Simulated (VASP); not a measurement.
# NbB2 (P6/mmm) in VASP: relaxation of the atoms with r2SCAN

Aim: the relaxation of the atoms of NbB2 with r2SCAN.

All numbers are computed with VASP 6.6.1; they aren't measurements. Logs are shortened: lines on timing, memory, paths and dates and some standing lists are left out, and cuts for length are marked.

## 1. The cell of the first run

Symmetry: P6/mmm, No. 191, hexagonal system. Conventional cell: a = 3.142 Å, b = 3.142 Å, c = 3.371 Å, α = 90.00°, β = 90.00°, γ = 120.00°. Nb (site symmetry 6/mmm) has 12 B at 2.48 Å and 8 Nb at 3.14 to 3.37 Å within 3.4 Å. B (site symmetry -6m2) has 3 B at 1.81 Å and 6 Nb at 2.48 Å within 2.5 Å.

## 2. Relaxation of the atoms, r2SCAN

The input, POSCAR:

```
NbB2
1.0
    3.1417715800      0.0000000000      0.0000000000
   -1.5708857900      2.7208540000      0.0000000000
    0.0000000000      0.0000000000      3.3711264600
Nb B
1 2
Direct
    0.0000000000      0.0000000000      0.0000000000
    0.3333333300      0.6666666700      0.5000000000
    0.6666666700      0.3333333300      0.5000000000
```

The input, INCAR.step1:

```
PREC = Accurate
ENCUT = 520
ISMEAR = -1
SIGMA = 0.1
LREAL = F
LASPH = T
NELM = 60
GGA = PE
ALGO = Normal
EDIFF = 1E-4
LWAVE = T
LCHARG = F
```

The input, INCAR.step2:

```
PREC = Accurate
ENCUT = 520
EDIFF = 1E-7
ISMEAR = -1
SIGMA = 0.1
LREAL = F
LASPH = T
NELM = 60
ALGO = Normal
ISIF = 2
LWAVE = F
LCHARG = F
METAGGA = R2SCAN
LMIXTAU = T
IBRION = 2
NSW = 50
EDIFFG = -0.01
ISTART = 1
```

The input, KPOINTS:

```
regular mesh
0
Gamma
  12 12 10
```

Potentials or basis: VASP PAW PBE potentials, release 64 (Nb_sv, B).

The run is started by

```console
$ cat potpaw_PBE.64/Nb_sv/POTCAR potpaw_PBE.64/B/POTCAR > POTCAR
$ cp INCAR.step1 INCAR
$ mpirun -np 1 vasp_std > vasp.out
$ cp INCAR.step2 INCAR
$ mpirun -np 1 vasp_std > vasp.out
```

OUTCAR:

```text
PREC = Accurate
   ENCUT = 520
   EDIFF = 1E-7
   ISMEAR = -1
   LREAL = F
   LASPH = T
   NELM = 60
   ISIF = 2
   METAGGA = R2SCAN
   IBRION = 2
   NSW = 50
   EDIFFG = -0.01
   ISTART = 1

 ion  position               nearest neighbor table
   1  0.000  0.000  0.000-   2 2.48   3 2.48   2 2.48   3 2.48   2 2.48   2 2.48   3 2.48   3 2.48
                             3 2.48   3 2.48   2 2.48   2 2.48
   2  0.333  0.667  0.500-   3 1.81   3 1.81   3 1.81   1 2.48   1 2.48   1 2.48   1 2.48   1 2.48
                             1 2.48
   3  0.667  0.333  0.500-   2 1.81   2 1.81   2 1.81   1 2.48   1 2.48   1 2.48   1 2.48   1 2.48
                             1 2.48

  LATTYP: Found a hexagonal cell.
 ALAT       =     3.1417715800
 C/A-ratio  =     1.0730017680

  Lattice vectors:

 A1 = (   3.1417715800,   0.0000000000,   0.0000000000)
 A2 = (  -1.5708857900,   2.7208540000,   0.0000000000)
 A3 = (   0.0000000000,   0.0000000000,   3.3711264600)

Analysis of symmetry for initial positions (statically):
=====================================================================
 Subroutine PRICEL returns:
 Original cell was already a primitive cell.

 Routine SETGRP: Setting up the symmetry group for a
 hexagonal supercell.

 Subroutine GETGRP returns: Found 24 space group operations
 (whereof 24 operations were pure point group operations)
 out of a pool of 24 trial point group operations.

The static configuration has the point symmetry D_6h.

Analysis of symmetry for dynamics (positions and initial velocities):
=====================================================================
 Subroutine PRICEL returns:
 Original cell was already a primitive cell.

 Routine SETGRP: Setting up the symmetry group for a
 hexagonal supercell.

 Subroutine GETGRP returns: Found 24 space group operations
 (whereof 24 operations were pure point group operations)
 out of a pool of 24 trial point group operations.

The dynamic configuration has the point symmetry D_6h.

 Subroutine INISYM returns: Found 24 space group operations
 (whereof 24 operations are pure point group operations),
 and found     1 'primitive' translations

----------------------------------------------------------------------------------------

                                     Primitive cell

  volume of cell :      28.8174

  direct lattice vectors                    reciprocal lattice vectors
     3.141771580  0.000000000  0.000000000     0.318291758  0.183765832  0.000000000
    -1.570885790  2.720854000  0.000000000     0.000000000  0.367531665  0.000000000
     0.000000000  0.000000000  3.371126460     0.000000000  0.000000000  0.296636751

  length of vectors
     3.141771580  3.141771579  3.371126460     0.367531665  0.367531665  0.296636751

  position of ions in fractional coordinates (direct lattice)
     0.000000000  0.000000000  0.000000000
     0.333333330  0.666666670  0.500000000
     0.666666670  0.333333330  0.500000000

  ion indices of the primitive-cell ions
   primitive index   ion index
                 1           1
                 2           2
                 3           3

----------------------------------------------------------------------------------------

 KPOINTS: regular mesh

Automatic generation of k-mesh.
 Grid dimensions read from file:
 generate k-points for:   12   12   10

 Generating k-lattice:

  Cartesian coordinates                     Fractional coordinates (reciprocal lattice)
     0.026524313  0.015313819  0.000000000     0.083333333  0.000000000  0.000000000
     0.000000000  0.030627639  0.000000000     0.000000000  0.083333333  0.000000000
     0.000000000  0.000000000  0.029663675     0.000000000  0.000000000  0.100000000

  Length of vectors
     0.030627639  0.030627639  0.029663675

  Shift w.r.t. Gamma in fractional coordinates (k-lattice)
     0.000000000  0.000000000  0.000000000

 Subroutine IBZKPT returns following result:
 ===========================================

 Found    114 irreducible k-points:

 Following reciprocal coordinates:
            Coordinates               Weight
  0.000000  0.000000  0.000000      1.000000
  0.083333  0.000000  0.000000      6.000000
  0.166667  0.000000  0.000000      6.000000
  0.250000  0.000000  0.000000      6.000000
  0.333333  0.000000  0.000000      6.000000
  0.416667 -0.000000  0.000000      6.000000
[... 16 lines left out ...]
  0.250000  0.000000  0.100000     12.000000
  0.333333  0.000000  0.100000     12.000000
 [... further k-points ...]
   k-points           NKPTS =    114   k-points in BZ     NKDIM =    114   number of bands    NBANDS=     13
   number of dos      NEDOS =    301   number of ions     NIONS =      3
   total plane-waves  NPLWV =  16128
   dimension x,y,z NGX =    24 NGY =   24 NGZ =   28
   dimension x,y,z NGXF=    48 NGYF=   48 NGZF=   56
   ions per type =               1   2
   NGX,Y,Z   is equivalent  to a cutoff of  12.70, 12.70, 13.81 a.u.
   NGXF,Y,Z  is equivalent  to a cutoff of  25.40, 25.40, 27.62 a.u.
 SYSTEM =  unknown system
   PREC   = accura    normal or accurate (medium, high low for compatibility)
   ISTART =      1    job   : 0-new  1-cont  2-samecut
   ICHARG =      0    charge: 1-file 2-atom 10-const
   ISPIN  =      1    spin polarized calculation?
   LNONCOLLINEAR =      F non collinear calculations
   LSORBIT =      F    spin-orbit coupling
   LASPH  =      T    aspherical Exc in radial PAW
   ENCUT  =  520.0 eV  38.22 Ry    6.18 a.u.   5.84  5.84  6.27*2*pi/ulx,y,z
   NELM   =     60;   NELMIN=  2; NELMDL=  0     # of ELM steps
   EDIFF  = 0.1E-06   stopping-criterion for ELM
   LREAL  =      F    real-space projection
   EDIFFG = -.1E-01   stopping-criterion for IOM
   NSW    =     50    number of steps for IOM
   IBRION =      2    ionic relax: 0-MD 1-quasi-New 2-CG
   NFREE  =      1    steps in history (QN), initial steepest desc. (CG)
   ISIF   =      2    stress and relaxation
   ISYM   =      2    0-nonsym 1-usesym 2-fastsym
   POTIM  = 0.5000    time-step for ionic-motion
   TEBEG  =    0.0;   TEEND  =   0.0 temperature during run
   PSTRESS=    0.0 pullay stress
   NELECT =      19.0000    total number of electrons
   NUPDOWN=      -1.0000    fix difference up-down
   EMIN   =  10.00;   EMAX   =-10.00  energy-range for DOS
   EFERMI =   0.00;   METHOD = LEGACY
   ISMEAR =    -1;   SIGMA  =   0.10  broadening in eV -4-tet -1-fermi 0-gaus
   EFERMI_NEDOS =   21; number of points for ismear=-14 and -15
   IALGO  =     38    algorithm
   IMIX   =      4    mixing-type and parameters
     AMIX     =   0.40;   BMIX     =  1.00
     AMIX_MAG =   1.60;   BMIX_MAG =  1.00
  volume/ion in A,a.u.               =       9.61        64.82
  Fermi-wavevector in a.u.,A,eV,Ry     =   1.424867  2.692609 27.623183  2.030247
  Thomas-Fermi vector in A             =   2.545312
   LORBIT       =      0    0 simple, 1 ext, 2 COOP (PROOUT), +10 PAW based schemes
   METAGGA = R2SCAN    functional components
   LHFCALC =     F    Hartree Fock is set to
   AEXX    =    0.0000 exact exchange contribution
   IVDW    =     0    specifies the selected vdW correction
   LEPSILON=     F    determine dielectric tensor
   LRPA    =     F    only Hartree local field effects (RPA)
 conjugate gradient relaxation of ions
 non-spin polarized calculation
  energy-cutoff  :      520.00
  volume of cell :       28.82
 maximum number of plane-waves:       792
 NGX is ok and might be reduce to    24
   NGX = 11   NGY = 11   NGZ = 13

 number of electron      18.9999998 magnetization

 Free energy of the ion-electron system (eV)
  ---------------------------------------------------
  ext. energy  EPLUGINS =         0.00000000
  ---------------------------------------------------
  free energy    TOTEN  =       -41.77578944 eV

  energy without entropy =      -41.74410974  energy(sigma->0) =      -41.75994959

 E-fermi :  12.1055     XC(G=0): -13.9410

 val. band max:       11.9885183430   @ k =   0.1667   0.0000   0.3000
 cond. band min:      12.1067049838   @ k =   0.2500   0.1667   0.0000
 fundamental gap:      0.1181866408
 Fermi energy:        12.1054955115

 k-point     1 :       0.0000    0.0000    0.0000
  band No.  band energies     occupation
      1     -45.6490      2.00000
      2     -21.1028      2.00000
      3     -20.6746      2.00000
      4     -20.6746      2.00000
      5      -2.8882      2.00000
      6       7.7558      2.00000
      7       7.7558      2.00000
      8       7.8520      2.00000
      9       8.6984      2.00000
     10      13.3177      0.00001
     11      13.3177      0.00001
     12      15.2349      0.00000
     13      15.2349      0.00000

 k-point     2 :       0.0833    0.0000    0.0000
  band No.  band energies     occupation
      1     -45.6435      2.00000
      2     -21.0949      2.00000
      3     -20.7231      2.00000
      4     -20.6854      2.00000
      5      -2.7426      2.00000
      6       7.3550      2.00000
      7       7.7875      2.00000
      8       7.9613      2.00000
      9       8.4820      2.00000
     10      13.2472      0.00002
     11      13.6477      0.00000
     12      14.4048      0.00000
     13      14.6011      0.00000

 k-point     3 :       0.1667    0.0000    0.0000
  band No.  band energies     occupation
      1     -45.6287      2.00000
      2     -21.0731      2.00000
      3     -20.8538      2.00000
      4     -20.7149      2.00000
      5      -2.3188      2.00000
      6       6.3838      2.00000
      7       7.8469      2.00000
      8       8.0047      2.00000
      9       8.2021      2.00000
     10      13.0620      0.00014
     11      13.3873      0.00001
     12      14.0031      0.00000
     13      14.3459      0.00000
[... 305 lines left out ...]
 k-point    23 :       0.2500    0.0000    0.1000
  band No.  band energies     occupation
      1     -45.6066      2.00000
      2     -21.0732      2.00000
      3     -21.0232      2.00000
      4     -20.7518      2.00000
      5      -1.5385      2.00000
      6       5.1550      2.00000
      7       7.2116      2.00000
      8       7.7764      2.00000
      9       8.5120      2.00000
     10      12.4531      0.05999
     11      12.7495      0.00319
     12      14.3976      0.00000
     13      15.0130      0.00000

 k-point    24 :       0.3333    0.0000    0.1000
  band No.  band energies     occupation
      1     -45.5862      2.00000
      2     -21.1938      2.00000
      3     -21.0407      2.00000
      4     -20.7912      2.00000
      5      -0.7025      2.00000
      6       3.8598      2.00000
      7       7.1088      2.00000
      8       7.6176      2.00000
      9       8.1325      2.00000
     10      12.6528      0.00836
     11      13.1015      0.00009
     12      14.3827      0.00000
     13      14.7676      0.00000

 [... further k-points ...]
[... 5 lines left out ...]
  --------------------------------------------------------------------------------------
  -------------------------------------------------------------------------------------
  Total       -2.0309587     -2.0309587     -1.8509786     -0.0000000     -0.0000000      0.0000000
  in kB     -112.9163395   -112.9163394   -102.9098823     -0.0000000     -0.0000000      0.0000000
  external PRESSURE =    -109.5808537 kB  Pullay stress =       0.0000000 kB

 VOLUME and BASIS-vectors are now :
 -----------------------------------------------------------------------------
  energy-cutoff  :      520.00
  volume of cell :       28.82
      direct lattice vectors                 reciprocal lattice vectors
     3.141771580  0.000000000  0.000000000     0.318291758  0.183765832  0.000000000
    -1.570885790  2.720854000  0.000000000     0.000000000  0.367531665  0.000000000
     0.000000000  0.000000000  3.371126460     0.000000000  0.000000000  0.296636751

 POSITION                                       TOTAL-FORCE (eV/Angst)
 -----------------------------------------------------------------------------------
      0.00000      0.00000      0.00000         0.000000      0.000000      0.000000
     -0.00000      1.81390      1.68556         0.000000     -0.000000      0.000000
      1.57089      0.90695      1.68556        -0.000000      0.000000     -0.000000
 -----------------------------------------------------------------------------------
    total drift:                                0.000000     -0.000000     -0.000000

  FREE ENERGIE OF THE ION-ELECTRON SYSTEM (eV)
  ---------------------------------------------------
  free  energy   TOTEN  =       -41.7757894426 eV

  energy  without entropy=      -41.7441097417  energy(sigma->0) =      -41.75994959

 reached required accuracy - stopping structural energy minimisation
```

It took 94 s on 1 thread of Intel Xeon 8259CL, shared host; peak memory 0.18 GiB.

What came out:

| Property | Result |
| --- | --- |
| Free energy | -41.7758 eV |
| Pressure after relaxing | -11.0 GPa |
| Band gap on the k mesh | zero (an odd number of electrons rules out a gap without spin polarisation) |

Stress tensor (GPa, compression positive):
```
-11.29   0.00   0.00
  0.00 -11.29   0.00
  0.00   0.00 -10.29
```

Final structure:
```
Nb B
1.0
     3.14177    0.00000    0.00000
    -1.57089    2.72085    0.00000
     0.00000    0.00000    3.37113
Nb B
1 2
Cartesian
  0.0000 0.0000 0.0000
  0.0000 1.8139 1.6856
  1.5709 0.9070 1.6856
```

Caveat: the highest band is partly filled, so the run has too few bands; the PAW data sets were made with another functional, which shifts forces and pressure a little; an odd number of electrons without spin polarisation forces a metal; a magnetic or distorted state may lie lower.

The gap in the log of VASP goes by the Fermi energy; the results here count the filled bands.